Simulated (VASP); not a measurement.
Set up this calculation in VASP 6.6.1, as the native input.

| Quantity | Value |
| --- | --- |
| Task | single point |
| Functional | PBEsol |
| Potentials or basis | VASP PAW PBE potentials, release 64 (La, Sb) |
| Cutoff | 520 eV |
| k mesh | 12 × 12 × 12 |
| Occupations | fermi-dirac, width 0.05 eV |
| Spin | no spin polarisation |
| Dipole correction | no |
| Further INCAR settings | ALGO = Normal; EDIFF = 1e-07; NBANDS = 15 |

The structure of LaSb lies in POSCAR:

```
LaSb
1.0
    0.0000000000      3.2265566972      3.2265566972
    3.2265566972      0.0000000000      3.2265566972
    3.2265566972      3.2265566972      0.0000000000
La Sb
1 1
Direct
    0.0000000000      0.0000000000      0.0000000000
    0.5000000000      0.5000000000      0.5000000000
```

The input as run:

INCAR

```
PREC = Accurate ; ENCUT = 520
EDIFF = 1E-7 ; ISMEAR = -1
SIGMA = 0.05 ; LREAL = False
LASPH = True ; NELM = 60
ALGO = Normal ; ISIF = 2
LWAVE = False ; LCHARG = False
GGA = PS ; NBANDS = 15
```

KPOINTS

```
regular mesh
0
Gamma
  12 12 12
```

Potentials or basis: VASP PAW PBE potentials, release 64 (La, Sb).

Run with:

```console
$ cat potpaw_PBE.64/La/POTCAR potpaw_PBE.64/Sb/POTCAR > POTCAR
$ mpirun -np 1 vasp_std > vasp.out
```

Results of the run:

* Pressure: 0.0 GPa
* Band gap on the k mesh: zero (bands 8 and 9 overlap by 0.51 eV)

Caveat: the PAW data sets were made with another functional, which shifts forces and pressure a little; spin-orbit coupling is left out, which moves the levels of the heavy elements.

Wall time 74 s on 1 thread of Intel(R) Xeon(R) Platinum 8488C (Sapphire Rapids), with other jobs on the host, peak memory 0.26 GiB.
